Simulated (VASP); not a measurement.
# TaRu (P4/mmm) in VASP: notebook, part 2 of 2

VASP 6.6.1. Earlier steps stand in the parts before.

## (3) Single point, PBEsol, collinear spin, ferromagnetic start (14.09 Å³/atom)

This run uses another cell than the first one, of 14.09 Å³/atom.

File INCAR:

```
PREC     = Accurate       # precision mode
ENCUT    = 520            # plane-wave cutoff, eV
EDIFF    = 1E-6           # SCF threshold, eV
ISMEAR   = 0              # smearing method
SIGMA    = 0.15           # smearing width, eV
LREAL    = F              # projectors in reciprocal space
LASPH    = T              # aspherical terms in the spheres
NELM     = 150            # most SCF steps
ALGO     = Normal         # electronic algorithm
ISIF     = 2              # what is computed and relaxed
LWAVE    = F              # write WAVECAR
LCHARG   = F              # write CHGCAR
ISPIN    = 2              # spin polarisation
MAGMOM   = 0 0.9          # initial moments
LORBIT   = 11             # projections on sites
NUPDOWN  = 0.9            # fixed moment
LMAXMIX  = 4              # l up to which the mixer works
GGA      = PS             # functional
NBANDS   = 24             # bands
```

File KPOINTS:

```
Automatic mesh
0
Gamma
  16 16 14
```

File POSCAR:

```
TaRu
1.0
    2.9298552114      0.0000000000      0.0000000000
    0.0000000000      2.9298552114      0.0000000000
    0.0000000000      0.0000000000      3.2823661185
Ta Ru
1 1
Direct
    0.5000000000      0.5000000000      0.5000000000
    0.0000000000      0.0000000000      0.0000000000
```

Potentials or basis: VASP PAW PBE potentials, release 64 (Ta_pv, Ru_pv).

Started as:

```sh
> cat potpaw_PBE.64/Ta_pv/POTCAR potpaw_PBE.64/Ru_pv/POTCAR > POTCAR
> mpirun -np 1 vasp_std > vasp.out
```

OUTCAR:

```text
PREC = Accurate
   ENCUT = 520
   EDIFF = 1E-6
   ISMEAR = 0
   LREAL = F
   LASPH = T
   NELM = 150
   ISIF = 2
   ISPIN = 2
   LORBIT = 11
   NUPDOWN = 0.9
   GGA = PS

 ion  position               nearest neighbor table
   1  0.500  0.500  0.500-   2 2.64   2 2.64   2 2.64   2 2.64   2 2.64   2 2.64   2 2.64   2 2.64

   2  0.000  0.000  0.000-   1 2.64   1 2.64   1 2.64   1 2.64   1 2.64   1 2.64   1 2.64   1 2.64

  LATTYP: Found a simple tetragonal cell.
 ALAT       =     2.9298552114
 C/A-ratio  =     1.1203168354

  Lattice vectors:

 A1 = (   2.9298552114,   0.0000000000,   0.0000000000)
 A2 = (   0.0000000000,   2.9298552114,   0.0000000000)
 A3 = (   0.0000000000,   0.0000000000,   3.2823661185)

Analysis of symmetry for initial positions (statically):
=====================================================================
 Subroutine PRICEL returns:
 Original cell was already a primitive cell.

 Routine SETGRP: Setting up the symmetry group for a
 simple tetragonal supercell.

 Subroutine GETGRP returns: Found 16 space group operations
 (whereof 16 operations were pure point group operations)
 out of a pool of 16 trial point group operations.

The static configuration has the point symmetry D_4h.

Analysis of symmetry for dynamics (positions and initial velocities):
=====================================================================
 Subroutine PRICEL returns:
 Original cell was already a primitive cell.

 Routine SETGRP: Setting up the symmetry group for a
 simple tetragonal supercell.

 Subroutine GETGRP returns: Found 16 space group operations
 (whereof 16 operations were pure point group operations)
 out of a pool of 16 trial point group operations.

The dynamic configuration has the point symmetry D_4h.

Analysis of structural, dynamic, and magnetic symmetry:
=====================================================================
 Subroutine PRICEL returns:
 Original cell was already a primitive cell.

 Routine SETGRP: Setting up the symmetry group for a
 simple tetragonal supercell.

 Subroutine GETGRP returns: Found 16 space group operations
 (whereof 16 operations were pure point group operations)
 out of a pool of 16 trial point group operations.

The overall configuration has the point symmetry D_4h.

 Subroutine INISYM returns: Found 16 space group operations
 (whereof 16 operations are pure point group operations),
 and found     1 'primitive' translations

----------------------------------------------------------------------------------------

                                     Primitive cell

  volume of cell :      28.1760

  direct lattice vectors                    reciprocal lattice vectors
     2.929855211  0.000000000  0.000000000     0.341313795  0.000000000  0.000000000
     0.000000000  2.929855211  0.000000000     0.000000000  0.341313795  0.000000000
     0.000000000  0.000000000  3.282366119     0.000000000  0.000000000  0.304658275

  length of vectors
     2.929855211  2.929855211  3.282366119     0.341313795  0.341313795  0.304658275

  position of ions in fractional coordinates (direct lattice)
     0.500000000  0.500000000  0.500000000
[... 69 lines left out ...]
   PREC   = accura    normal or accurate (medium, high low for compatibility)
   ISTART =      0    job   : 0-new  1-cont  2-samecut
   ICHARG =      2    charge: 1-file 2-atom 10-const
   ISPIN  =      2    spin polarized calculation?
   LNONCOLLINEAR =      F non collinear calculations
   LSORBIT =      F    spin-orbit coupling
   LASPH  =      T    aspherical Exc in radial PAW
   ENCUT  =  520.0 eV  38.22 Ry    6.18 a.u.   5.45  5.45  6.10*2*pi/ulx,y,z
   NELM   =    150;   NELMIN=  2; NELMDL= -5     # of ELM steps
   EDIFF  = 0.1E-05   stopping-criterion for ELM
   LREAL  =      F    real-space projection
   EDIFFG = 0.1E-04   stopping-criterion for IOM
   NSW    =      0    number of steps for IOM
   IBRION =     -1    ionic relax: 0-MD 1-quasi-New 2-CG
   NFREE  =      0    steps in history (QN), initial steepest desc. (CG)
   ISIF   =      2    stress and relaxation
   ISYM   =      2    0-nonsym 1-usesym 2-fastsym
   POTIM  = 0.5000    time-step for ionic-motion
   TEBEG  =    0.0;   TEEND  =   0.0 temperature during run
   PSTRESS=    0.0 pullay stress
   NELECT =      25.0000    total number of electrons
   NUPDOWN=       0.9000    fix difference up-down
   EMIN   =  10.00;   EMAX   =-10.00  energy-range for DOS
   EFERMI =   0.00;   METHOD = LEGACY
   ISMEAR =     0;   SIGMA  =   0.15  broadening in eV -4-tet -1-fermi 0-gaus
   EFERMI_NEDOS =   21; number of points for ismear=-14 and -15
   IALGO  =     38    algorithm
   IMIX   =      4    mixing-type and parameters
     AMIX     =   0.40;   BMIX     =  1.00
     AMIX_MAG =   1.60;   BMIX_MAG =  1.00
  volume/ion in A,a.u.               =      14.09        95.07
  Fermi-wavevector in a.u.,A,eV,Ry     =   1.573120  2.972765 33.670406  2.474705
  Thomas-Fermi vector in A             =   2.674452
   LORBIT       =     11    0 simple, 1 ext, 2 COOP (PROOUT), +10 PAW based schemes
   GGA     = PS    functional components
   LHFCALC =     F    Hartree Fock is set to
   AEXX    =    0.0000 exact exchange contribution
   IVDW    =     0    specifies the selected vdW correction
   LEPSILON=     F    determine dielectric tensor
   LRPA    =     F    only Hartree local field effects (RPA)
 spin polarized calculation
 Gauss-broadening in eV      SIGMA  =   0.15
  energy-cutoff  :      520.00
  volume of cell :       28.18
 maximum number of plane-waves:       778
 NGX is ok and might be reduce to    24
   NGX = 11   NGY = 11   NGZ = 13

 number of electron      25.0000009 magnetization       0.9000001

 Free energy of the ion-electron system (eV)
  ---------------------------------------------------
  ext. energy  EPLUGINS =         0.00000000
  ---------------------------------------------------
  free energy    TOTEN  =       -22.88402548 eV

  energy without entropy =      -22.86784011  energy(sigma->0) =      -22.87593279

 E-fermi :  10.2106     XC(G=0): -14.0496

 val. band max:       11.0142384984   @ k =   0.5000   0.5000   0.0714
 cond. band min:      10.2151986109   @ k =   0.5000   0.2500   0.5000
 fundamental gap:     -0.7990398875
 Fermi energy:        11.0155543199

 spin component 1

 k-point     1 :       0.0000    0.0000    0.0000
  band No.  band energies     occupation
      1     -32.6059      1.00000
      2     -32.4193      1.00000
      3     -32.4193      1.00000
      4     -23.9042      1.00000
      5     -23.6915      1.00000
      6     -23.6915      1.00000
[... 637 lines left out ...]
     23      27.4009      0.00000
     24      28.6651      0.00000

 [... further k-points ...]

 spin component 2

 k-point     1 :       0.0000    0.0000    0.0000
  band No.  band energies     occupation
      1     -32.2693      1.00000
      2     -32.1437      1.00000
      3     -32.1437      1.00000
      4     -23.7142      1.00000
      5     -23.4830      1.00000
      6     -23.4830      1.00000
[... 637 lines left out ...]
     23      27.7168      0.00000
     24      28.9196      0.00000

 [... further k-points ...]

------------------------ aborting loop because EDIFF is reached ----------------------------------------

  FORCE on cell =-STRESS in cart. coord.  units (eV):
  Direction    XX          YY          ZZ          XY          YZ          ZX
  --------------------------------------------------------------------------------------
  -------------------------------------------------------------------------------------
  Total        5.8832543      5.8832543      5.7839995      0.0000000      0.0000000      0.0000000
  in kB      334.5406281    334.5406281    328.8966796      0.0000000      0.0000000      0.0000000
  external PRESSURE =     332.6593119 kB  Pullay stress =       0.0000000 kB

 VOLUME and BASIS-vectors are now :
 -----------------------------------------------------------------------------
  energy-cutoff  :      520.00
  volume of cell :       28.18
      direct lattice vectors                 reciprocal lattice vectors
     2.929855211  0.000000000  0.000000000     0.341313795  0.000000000  0.000000000
     0.000000000  2.929855211  0.000000000     0.000000000  0.341313795  0.000000000
     0.000000000  0.000000000  3.282366119     0.000000000  0.000000000  0.304658275

 POSITION                                       TOTAL-FORCE (eV/Angst)
 -----------------------------------------------------------------------------------
      1.46493      1.46493      1.64118         0.000000      0.000000      0.000000
      0.00000      0.00000      0.00000         0.000000      0.000000      0.000000
 -----------------------------------------------------------------------------------
    total drift:                                0.000000      0.000000     -0.000000

  FREE ENERGIE OF THE ION-ELECTRON SYSTEM (eV)
  ---------------------------------------------------
  free  energy   TOTEN  =       -22.8840254771 eV

  energy  without entropy=      -22.8678401074  energy(sigma->0) =      -22.87593279

 total charge

# of ion       s       p       d       tot
------------------------------------------
    1        0.412   6.259   2.439   9.110
    2        0.444   6.337   6.194  12.974
--------------------------------------------------
tot          0.855  12.596   8.633  22.084

 magnetization (x)

# of ion       s       p       d       tot
------------------------------------------
    1        0.007   0.019   0.319   0.345
    2        0.014   0.034   0.360   0.408
--------------------------------------------------
tot          0.021   0.053   0.679   0.753
```

It took 3.2 min on 1 thread of Intel Xeon Platinum 8559C (Emerald Rapids), shared host; peak memory 0.44 GiB.

Results:

```
Free energy                                           : -22.8840 eV
Pressure                                              : 33.3 GPa
Net moment                                            : 0.90 μB per cell
Site moments                                          : Ta +0.34; Ru +0.41 μB
Valence electrons inside the program's atomic spheres : Ta 9.11; Ru 12.97
```

Stress tensor (GPa, compression positive):
```
33.45  0.00  0.00
 0.00 33.45  0.00
 0.00  0.00 32.89
```

Caveat: the cell stands under pressure; the PAW data sets were made with another functional, which shifts forces and pressure a little; spin-orbit coupling is left out, which moves the levels of the heavy elements; the total moment is fixed, so each spin has its own Fermi level.
